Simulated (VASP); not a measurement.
# Gap, carriers and strain in ZnS (F-43m), part 6 of 7

The runs below take ZnS at its given cell and follow the band edges through several levels. The start is a cell from a database of measured crystal structures.

VASP 6.6.1, plane waves and PAW; the level of theory is named at each step.

So far, least gap on mesh and path (eV): step 3 (bands on a dense mesh, PBEsol) 1.98; step 5 (bands with spin-orbit coupling, PBEsol, spin-orbit coupling) 1.96; step 8 (bands on the mesh of the strain series, PBEsol) 1.98; step 10 (bands of the strained cell, strain hydrostatic -0.5 %, PBEsol) 2.04.

The database entry behind the starting cell differs from later determinations by our own check (about 0.1 % short), so it need not match the best structure at ambient conditions.

## Step 11: Strained cell, atoms relaxed, strain hydrostatic 0.5 %

Level of this step: PBEsol; plane waves and PAW (Zn, S) (VASP).

The input, INCAR:

```
SYSTEM = ZnS
PREC = Accurate
ENCUT = 400
EDIFF = 1E-06
NELM = 100
ISMEAR = 0
SIGMA = 0.02
LREAL = .FALSE.
ALGO = Normal
GGA = PS
NBANDS = 15
LORBIT = 11
LWAVE = .FALSE.
LCHARG = .FALSE.
KPAR = 4
IBRION = 2
NSW = 30
ISIF = 2
EDIFFG = -0.003
```

The input, POSCAR:

```
ZnS
1.0
    0.0000000000      2.7155100000      2.7155100000
    2.7155100000      0.0000000000      2.7155100000
    2.7155100000      2.7155100000      0.0000000000
Zn S
1 1
Direct
    0.7500000000      0.7500000000      0.7500000000
    0.0000000000      0.0000000000      0.0000000000
```

The input, KPOINTS:

```
Automatic mesh
0
Gamma
10 10 10
0 0 0
```

Potentials, in the order of the species: Zn and S (PBE family, release 64).

Command:

```console
> mpirun -np 4 vasp_std
```

Log:

```text
[... set-up lines as in an earlier step ...]
 entering main loop
       N       E                     dE             d eps       ncg     rms          rms(c)
DAV:   1     0.709599455799E+02    0.70960E+02   -0.73855E+03  1410   0.118E+03
DAV:   2    -0.348311641685E+01   -0.74443E+02   -0.70231E+02  1620   0.230E+02
DAV:   3    -0.793265179203E+01   -0.44495E+01   -0.44317E+01  1746   0.571E+01
DAV:   4    -0.797605758846E+01   -0.43406E-01   -0.43397E-01  1711   0.594E+00
[...]
DAV:  10    -0.757242535913E+01   -0.88155E-04   -0.15071E-04  1726   0.965E-02    0.316E-02
DAV:  11    -0.757241918550E+01    0.61736E-05   -0.19423E-05  1718   0.395E-02    0.655E-03
DAV:  12    -0.757241944232E+01   -0.25682E-06   -0.25878E-06  1648   0.198E-02
   1 F= -.75724194E+01 E0= -.75724194E+01  d E =-.757242E+01
[...]
reached required accuracy - stopping structural energy minimisation
```

Elapsed: 9 s, on 4 MPI ranks of Intel Xeon Platinum 8259CL at 2.50GHz (Skylake/Cascade Lake), shared host; peak memory 0.59 GiB; 34 s of CPU time.

OUTCAR, selected parts (step 11):

```text
  Total       -0.7604934     -0.7604934     -0.7604934      0.0000000      0.0000000     -0.0000000
  in kB      -30.4243876    -30.4243876    -30.4243876      0.0000000      0.0000000     -0.0000000
  external PRESSURE =     -30.4243876 kB  Pullay stress =       0.0000000 kB

 POSITION                                       TOTAL-FORCE (eV/Angst)
 -----------------------------------------------------------------------------------
      4.07327      4.07327      4.07327         0.000000      0.000000      0.000000
      0.00000      0.00000      0.00000        -0.000000     -0.000000     -0.000000
 -----------------------------------------------------------------------------------
    total drift:                                0.000001      0.000001      0.000001

  FREE ENERGIE OF THE ION-ELECTRON SYSTEM (eV)
  ---------------------------------------------------
  free  energy   TOTEN  =        -7.5724194423 eV

  energy  without entropy=       -7.5724194423  energy(sigma->0) =       -7.57241944

[... 2 parts as in an earlier step ...]

[... 2 further parts left out ...]
[key lines of the parts left out:]
E-fermi :   1.9671
```

The forces vanish from the start, and no atom moves.

## Step 12: Bands of the strained cell, strain hydrostatic 0.5 %

INCAR, as its differences from that of step 11:

```diff
@@ -10,3 +10,3 @@
 GGA = PS
-NBANDS = 15
+NBANDS = 21
 LORBIT = 11
@@ -15,5 +15,2 @@
 KPAR = 4
-IBRION = 2
-NSW = 30
 ISIF = 2
-EDIFFG = -0.003
```

POSCAR is that of step 11.

KPOINTS is that of step 11.

The input, KPOINTS_OPT:

```
Line mode
16
Line-mode
Reciprocal
  0.00000000   0.00000000   0.00000000 GAMMA
  0.50000000   0.00000000   0.50000000 X

  0.50000000   0.00000000   0.50000000 X
  0.50000000   0.25000000   0.75000000 W

  0.50000000   0.25000000   0.75000000 W
  0.37500000   0.37500000   0.75000000 K

  0.37500000   0.37500000   0.75000000 K
  0.00000000   0.00000000   0.00000000 GAMMA

  0.00000000   0.00000000   0.00000000 GAMMA
  0.50000000   0.50000000   0.50000000 L

  0.50000000   0.50000000   0.50000000 L
  0.62500000   0.25000000   0.62500000 U

  0.62500000   0.25000000   0.62500000 U
  0.50000000   0.25000000   0.75000000 W

  0.50000000   0.25000000   0.75000000 W
  0.50000000   0.50000000   0.50000000 L

  0.50000000   0.50000000   0.50000000 L
  0.37500000   0.37500000   0.75000000 K

  0.62500000   0.25000000   0.62500000 U
  0.50000000   0.00000000   0.50000000 X
```

Command:

```console
> mpirun -np 4 vasp_std
```

Log:

```text
[... set-up lines as in an earlier step ...]
 entering main loop
       N       E                     dE             d eps       ncg     rms          rms(c)
DAV:   1     0.894605888021E+02    0.89461E+02   -0.68295E+03  1982   0.852E+02
DAV:   2    -0.706855801908E+00   -0.90167E+02   -0.82002E+02  2063   0.211E+02
DAV:   3    -0.789066597492E+01   -0.71838E+01   -0.70920E+01  2412   0.559E+01
DAV:   4    -0.797611994947E+01   -0.85454E-01   -0.85388E-01  2240   0.616E+00
[...]
DAV:  10    -0.757242050971E+01   -0.79814E-04   -0.14499E-04  2257   0.698E-02    0.522E-02
DAV:  11    -0.757241913046E+01    0.13793E-05   -0.16111E-05  2559   0.414E-02    0.812E-03
DAV:  12    -0.757241926759E+01   -0.13714E-06   -0.24035E-06  2289   0.934E-03
   1 F= -.75724193E+01 E0= -.75724193E+01  d E =-.151303E-37
 Start KPOINTS_OPT (optional k-point list driver)
k-point batch [1-47\160]
       N       E                     dE             ncg
DAV:   1     0.151491858126E+04   -0.22271E+05     1982
DAV:   2    -0.275239979013E+04   -0.42673E+04     2045
DAV:   3    -0.308667510034E+04   -0.33428E+03     2423
DAV:   4    -0.309039317455E+04   -0.37181E+01     2320
DAV:   5    -0.309041097535E+04   -0.17801E-01     2394
DAV:   6    -0.309041111797E+04   -0.14262E-03     2381
DAV:   7    -0.309041111924E+04   -0.12718E-05     2104
DAV:   8    -0.309041111937E+04   -0.12308E-06     1706
[...]
k-point batch [142-160\160]
       N       E                     dE             ncg
DAV:   1     0.159442865901E+05   -0.10946E+05      808
DAV:   2     0.142237444198E+05   -0.17205E+04      814
DAV:   3     0.140852977881E+05   -0.13845E+03     1030
DAV:   4     0.140837359499E+05   -0.15618E+01      923
DAV:   5     0.140837288043E+05   -0.71456E-02      908
DAV:   6     0.140837287454E+05   -0.58937E-04      965
DAV:   7     0.140837287448E+05   -0.54302E-06      822
```

Run time: 25 s. Hardware: 4 MPI ranks; peak memory 0.7 GiB; 98 s of CPU time.

From OUTCAR (step 12):

```text
  Total       -0.7695401     -0.7695401     -0.7695401      0.0000000      0.0000000      0.0000000
  in kB      -30.7863106    -30.7863106    -30.7863106      0.0000000      0.0000000      0.0000000
  external PRESSURE =     -30.7863106 kB  Pullay stress =       0.0000000 kB

 POSITION                                       TOTAL-FORCE (eV/Angst)
 -----------------------------------------------------------------------------------
      4.07327      4.07327      4.07327        -0.000000      0.000000      0.000000
      0.00000      0.00000      0.00000         0.000000     -0.000000     -0.000000
 -----------------------------------------------------------------------------------
    total drift:                                0.000001      0.000001      0.000001

  FREE ENERGIE OF THE ION-ELECTRON SYSTEM (eV)
  ---------------------------------------------------
  free  energy   TOTEN  =        -7.5724192676 eV

  energy  without entropy=       -7.5724192676  energy(sigma->0) =       -7.57241927

[... 2 parts as in an earlier step ...]

[... 1 further part left out ...]
[key lines of the parts left out:]
E-fermi :   2.0509
```

The run ends at a pressure of -3.08 GPa.

## Step 13: Strained cell, atoms relaxed, strain along x -0.5 %

INCAR, as its differences from that of step 12:

```diff
@@ -10,3 +10,3 @@
 GGA = PS
-NBANDS = 21
+NBANDS = 15
 LORBIT = 11
@@ -15,2 +15,5 @@
 KPAR = 4
+IBRION = 2
+NSW = 30
 ISIF = 2
+EDIFFG = -0.003
```

The input, POSCAR:

```
ZnS
1.0
    0.0000000000      2.7020000000      2.7020000000
    2.6884900000      0.0000000000      2.7020000000
    2.6884900000      2.7020000000      0.0000000000
Zn S
1 1
Direct
    0.7500000000      0.7500000000      0.7500000000
    0.0000000000      0.0000000000      0.0000000000
```

KPOINTS is that of step 12.

Command:

```console
> mpirun -np 4 vasp_std
```

Log:

```text
[... set-up lines as in an earlier step ...]
 entering main loop
       N       E                     dE             d eps       ncg     rms          rms(c)
DAV:   1     0.728038612842E+02    0.72804E+02   -0.74552E+03  3060   0.119E+03
DAV:   2    -0.348457351584E+01   -0.76288E+02   -0.71518E+02  3487   0.234E+02
DAV:   3    -0.794607801884E+01   -0.44615E+01   -0.44436E+01  3886   0.569E+01
DAV:   4    -0.798831927323E+01   -0.42241E-01   -0.42233E-01  3718   0.588E+00
[...]
DAV:  10    -0.758273772709E+01   -0.85968E-04   -0.15471E-04  3649   0.973E-02    0.279E-02
DAV:  11    -0.758273024572E+01    0.74814E-05   -0.24127E-05  3774   0.421E-02    0.641E-03
DAV:  12    -0.758273049006E+01   -0.24434E-06   -0.27534E-06  3627   0.190E-02
   1 F= -.75827305E+01 E0= -.75827305E+01  d E =-.758273E+01
[...]
reached required accuracy - stopping structural energy minimisation
```

The job ended after 15 s (4 MPI ranks; peak memory 0.67 GiB).

From OUTCAR (step 13):

```text
  Total       -0.3746274     -0.4263339     -0.4263339      0.0000000      0.0000000     -0.0000000
  in kB      -15.2897740    -17.4000846    -17.4000846      0.0000000      0.0000000     -0.0000000
  external PRESSURE =     -16.6966478 kB  Pullay stress =       0.0000000 kB

 POSITION                                       TOTAL-FORCE (eV/Angst)
 -----------------------------------------------------------------------------------
      4.03273      4.05300      4.05300         0.000000     -0.000000     -0.000000
      0.00000      0.00000      0.00000        -0.000000      0.000000      0.000000
 -----------------------------------------------------------------------------------
    total drift:                                0.000001      0.000002      0.000002

  FREE ENERGIE OF THE ION-ELECTRON SYSTEM (eV)
  ---------------------------------------------------
  free  energy   TOTEN  =        -7.5827304901 eV

  energy  without entropy=       -7.5827304901  energy(sigma->0) =       -7.58273049

[... 1 part as in an earlier step ...]

[... 3 further parts left out ...]
[key lines of the parts left out:]
E-fermi :   2.2346
```

The run keeps the 8 symmetry operations of its start, so it cannot find a distortion of lower symmetry.

The forces vanish from the start, and no atom moves.

## Step 14: Bands of the strained cell, strain along x -0.5 %

INCAR, as its differences from that of step 13:

```diff
@@ -10,3 +10,3 @@
 GGA = PS
-NBANDS = 15
+NBANDS = 21
 LORBIT = 11
@@ -15,5 +15,2 @@
 KPAR = 4
-IBRION = 2
-NSW = 30
 ISIF = 2
-EDIFFG = -0.003
```

POSCAR is that of step 13.

KPOINTS is that of step 13.

The input, KPOINTS_OPT:

```
Line mode
16
Line-mode
Reciprocal
  0.00000000   0.00000000   0.00000000 GAMMA
  0.50000000   0.00000000   0.50000000 X

  0.50000000   0.00000000   0.50000000 X
  0.75251888   0.25251888   0.50000000 Y

  0.75251888   0.25251888   0.50000000 Y
  0.75251888   0.37625944   0.37625944 S

  0.75251888   0.37625944   0.37625944 S
  0.00000000   0.00000000   0.00000000 GAMMA

  0.00000000   0.00000000   0.00000000 GAMMA
  0.00000000  -0.50000000  -0.50000000 Z

  0.00000000  -0.50000000  -0.50000000 Z
  0.24748112  -0.37625944  -0.37625944 S1

  0.24748112  -0.37625944  -0.37625944 S1
  0.50000000   0.00000000   0.00000000 N

  0.50000000   0.00000000   0.00000000 N
  0.50000000  -0.25000000   0.25000000 P

  0.50000000  -0.25000000   0.25000000 P
  0.24748112  -0.50000000  -0.25251888 Y1

  0.24748112  -0.50000000  -0.25251888 Y1
  0.00000000  -0.50000000  -0.50000000 Z

  0.50000000   0.00000000   0.50000000 X
  0.50000000  -0.25000000   0.25000000 P
```

Command:

```console
> mpirun -np 4 vasp_std
```

Log:

```text
[... set-up lines as in an earlier step ...]
 entering main loop
       N       E                     dE             d eps       ncg     rms          rms(c)
DAV:   1     0.901868044018E+02    0.90187E+02   -0.66749E+03  4305   0.841E+02
DAV:   2    -0.717937416055E+00   -0.90905E+02   -0.82341E+02  4446   0.212E+02
DAV:   3    -0.790602894970E+01   -0.71881E+01   -0.71052E+01  5220   0.562E+01
DAV:   4    -0.798840008065E+01   -0.82371E-01   -0.82312E-01  4884   0.596E+00
[...]
DAV:  10    -0.758273055879E+01   -0.76079E-04   -0.15389E-04  5010   0.751E-02    0.580E-02
DAV:  11    -0.758273024174E+01    0.31705E-06   -0.17051E-05  5305   0.444E-02    0.986E-03
DAV:  12    -0.758273030728E+01   -0.65542E-07   -0.24356E-06  4994   0.924E-03
   1 F= -.75827303E+01 E0= -.75827303E+01  d E =-.370332E-33
 Start KPOINTS_OPT (optional k-point list driver)
k-point batch [1-102\176]
       N       E                     dE             ncg
DAV:   1     0.363226774287E+04   -0.44010E+05     4313
DAV:   2    -0.565397189253E+04   -0.92862E+04     4491
DAV:   3    -0.638493813246E+04   -0.73097E+03     5178
DAV:   4    -0.639287477559E+04   -0.79366E+01     4967
DAV:   5    -0.639291269373E+04   -0.37918E-01     5092
DAV:   6    -0.639291299806E+04   -0.30433E-03     5235
DAV:   7    -0.639291300071E+04   -0.26489E-05     4343
DAV:   8    -0.639291300097E+04   -0.26326E-06     3875
k-point batch [103-176\176]
       N       E                     dE             ncg
DAV:   1     0.195012300878E+05   -0.41680E+05     3113
DAV:   2     0.127212111602E+05   -0.67800E+04     3202
DAV:   3     0.121985227339E+05   -0.52269E+03     3706
DAV:   4     0.121927089905E+05   -0.58137E+01     3639
DAV:   5     0.121926821522E+05   -0.26838E-01     3662
DAV:   6     0.121926819486E+05   -0.20365E-03     3791
DAV:   7     0.121926819469E+05   -0.17324E-05     3120
DAV:   8     0.121926819467E+05   -0.16940E-06     2907
```

Run time: 37 s. Hardware: 4 MPI ranks; peak memory 0.85 GiB; 2.4 min of CPU time.

Parts of OUTCAR (step 14):

```text
  Total       -0.3823608     -0.4340577     -0.4340577      0.0000000      0.0000000      0.0000000
  in kB      -15.6053961    -17.7153172    -17.7153172      0.0000000      0.0000000      0.0000000
  external PRESSURE =     -17.0120102 kB  Pullay stress =       0.0000000 kB

 POSITION                                       TOTAL-FORCE (eV/Angst)
 -----------------------------------------------------------------------------------
      4.03273      4.05300      4.05300         0.000000     -0.000000     -0.000000
      0.00000      0.00000      0.00000        -0.000000      0.000000      0.000000
 -----------------------------------------------------------------------------------
    total drift:                                0.000002      0.000002      0.000002

  FREE ENERGIE OF THE ION-ELECTRON SYSTEM (eV)
  ---------------------------------------------------
  free  energy   TOTEN  =        -7.5827303073 eV

  energy  without entropy=       -7.5827303073  energy(sigma->0) =       -7.58273031

[... 1 part as in an earlier step ...]

[... 2 further parts left out ...]
[key lines of the parts left out:]
E-fermi :   2.2346
```

Electronic bands along the path, in eV, zero at the valence-band top; v1 is the highest filled band, c1 the lowest empty one:

```tsv
point	v4	v3	v2	v1	c1	c2	c3	c4
Γ	-5.90	-0.02	-0.02	0.00	1.99	6.29	6.29	6.29
0.47 of the way	-5.86	-2.44	-1.16	-1.15	4.32	4.57	8.21	8.26
X	-5.68	-4.65	-2.28	-2.27	3.22	3.97	10.83	11.88
0.47 of the way	-5.59	-4.66	-2.54	-2.52	4.02	4.69	9.66	9.95
Y	-5.49	-4.67	-2.84	-2.79	5.54	5.99	7.73	8.07
0.47 of the way	-5.52	-4.68	-3.08	-2.30	4.71	5.87	8.34	8.84
S	-5.54	-4.70	-3.20	-1.88	3.94	5.83	9.30	9.73
0.53 of the way	-5.87	-2.96	-1.58	-0.46	4.27	6.22	7.01	7.12
Γ	-5.90	-0.02	-0.02	0.00	1.99	6.29	6.29	6.29
0.47 of the way	-5.86	-2.41	-1.17	-1.17	4.33	4.54	8.23	8.23
Z	-5.67	-4.62	-2.30	-2.30	3.20	3.92	10.89	11.89
0.47 of the way	-5.63	-4.63	-2.64	-2.20	3.49	4.37	10.30	11.09
S1	-5.54	-4.70	-3.20	-1.88	3.94	5.83	9.30	9.73
0.47 of the way	-5.63	-5.03	-2.32	-1.34	4.34	6.14	7.95	8.52
N	-5.69	-5.41	-0.91	-0.88	3.19	6.79	6.84	8.71
0.47 of the way	-5.63	-5.03	-2.30	-1.42	4.67	5.86	7.76	8.82
P	-5.49	-4.69	-2.84	-2.79	5.58	6.03	7.80	8.11
0.47 of the way	-5.54	-4.72	-3.21	-1.85	4.00	5.91	9.24	9.69
Y1	-5.49	-4.67	-2.84	-2.79	5.54	5.99	7.73	8.07
0.47 of the way	-5.57	-4.64	-2.61	-2.58	4.18	4.81	9.49	9.66
Z	-5.67	-4.62	-2.30	-2.30	3.20	3.92	10.89	11.89
jump to X	-5.68	-4.65	-2.28	-2.27	3.22	3.97	10.83	11.88
0.47 of the way	-5.59	-4.66	-2.54	-2.51	4.02	4.69	9.72	10.06
P	-5.49	-4.69	-2.84	-2.79	5.58	6.03	7.80	8.11
```

Of the projections kept (Zn, S), the largest for each band there; the rest of the weight can lie on other orbitals:

```tsv
point	v4	v3	v2	v1	c1	c2	c3	c4
Γ	Zn 1.00	S 0.74	S 0.74	S 0.74	Zn 0.50	Zn 0.98	Zn 0.98	Zn 0.98
X	Zn 0.97	Zn 0.73	S 0.71	S 0.71	Zn 0.78	Zn 0.81	S 0.79	Zn 0.58
Y	Zn 0.97	Zn 0.60	S 0.70	S 0.57	S 0.60	Zn 0.53	Zn 0.76	Zn 0.77
S	Zn 0.97	Zn 0.60	S 0.60	S 0.70	Zn 0.78	Zn 0.50	S 0.62	Zn 0.63
Γ	Zn 1.00	S 0.74	S 0.74	S 0.74	Zn 0.50	Zn 0.98	Zn 0.98	Zn 0.98
Z	Zn 0.97	Zn 0.72	S 0.71	S 0.71	Zn 0.79	Zn 0.81	S 0.78	Zn 0.58
```

Between step 8 and this run (strain along x -0.5 %) the value for the least gap on mesh and path moves from 1.98 eV to 1.99 eV.

## Step 15: Strained cell, atoms relaxed, strain along x 0.5 %

INCAR, as its differences from that of step 14:

```diff
@@ -10,3 +10,3 @@
 GGA = PS
-NBANDS = 21
+NBANDS = 15
 LORBIT = 11
@@ -15,2 +15,5 @@
 KPAR = 4
+IBRION = 2
+NSW = 30
 ISIF = 2
+EDIFFG = -0.003
```

The input, POSCAR:

```
ZnS
1.0
    0.0000000000      2.7020000000      2.7020000000
    2.7155100000      0.0000000000      2.7020000000
    2.7155100000      2.7020000000      0.0000000000
Zn S
1 1
Direct
    0.7500000000      0.7500000000      0.7500000000
    0.0000000000      0.0000000000      0.0000000000
```

KPOINTS is that of step 14.

Command:

```console
> mpirun -np 4 vasp_std
```

Log:

```text
[... set-up lines as in an earlier step ...]
 entering main loop
       N       E                     dE             d eps       ncg     rms          rms(c)
DAV:   1     0.717444385087E+02    0.71744E+02   -0.73609E+03  3068   0.118E+03
DAV:   2    -0.343848616727E+01   -0.75183E+02   -0.70925E+02  3459   0.233E+02
DAV:   3    -0.794087519407E+01   -0.45024E+01   -0.44827E+01  3935   0.571E+01
DAV:   4    -0.798290912434E+01   -0.42034E-01   -0.42025E-01  3634   0.588E+00
[...]
DAV:  10    -0.757839616679E+01   -0.87147E-04   -0.15249E-04  3593   0.969E-02    0.302E-02
DAV:  11    -0.757838927864E+01    0.68881E-05   -0.21833E-05  3872   0.411E-02    0.664E-03
DAV:  12    -0.757838952438E+01   -0.24574E-06   -0.26386E-06  3543   0.195E-02
   1 F= -.75783895E+01 E0= -.75783895E+01  d E =-.757839E+01
[...]
reached required accuracy - stopping structural energy minimisation
```

Wall time 17 s (4 MPI ranks); peak memory 0.67 GiB; 65 s of CPU time.

From OUTCAR (step 15):

```text
  Total       -0.6230550     -0.5696916     -0.5696916      0.0000000      0.0000000      0.0000000
  in kB      -25.1758914    -23.0196282    -23.0196282      0.0000000      0.0000000      0.0000000
  external PRESSURE =     -23.7383826 kB  Pullay stress =       0.0000000 kB

 POSITION                                       TOTAL-FORCE (eV/Angst)
 -----------------------------------------------------------------------------------
      4.07327      4.05300      4.05300        -0.000000     -0.000000     -0.000000
      0.00000      0.00000      0.00000         0.000000      0.000000      0.000000
 -----------------------------------------------------------------------------------
    total drift:                                0.000002      0.000001      0.000001

  FREE ENERGIE OF THE ION-ELECTRON SYSTEM (eV)
  ---------------------------------------------------
  free  energy   TOTEN  =        -7.5783895244 eV

  energy  without entropy=       -7.5783895244  energy(sigma->0) =       -7.57838952

[... 2 parts as in an earlier step ...]

[... 2 further parts left out ...]
[key lines of the parts left out:]
E-fermi :   2.0673
```

The forces vanish from the start, and no atom moves.

(Continued in part 7 of 7.)

[Lines on the potential files, build, host, timing and source positions are cut from VASP's logs without a mark.]

[Logs are printed without paths, hosts, clocks, repeated set-up lines and the standing remarks that a program may print on its own settings, such as how far it seeks lower states.]

[Hosts, paths, dates, database ids (printed as entryN), source tags and the programs' standing remarks are cut or masked in the printed files.]

[In band tables of VASP the shares of atoms and orbitals are scaled to a sum of 1 inside the atoms' spheres.]
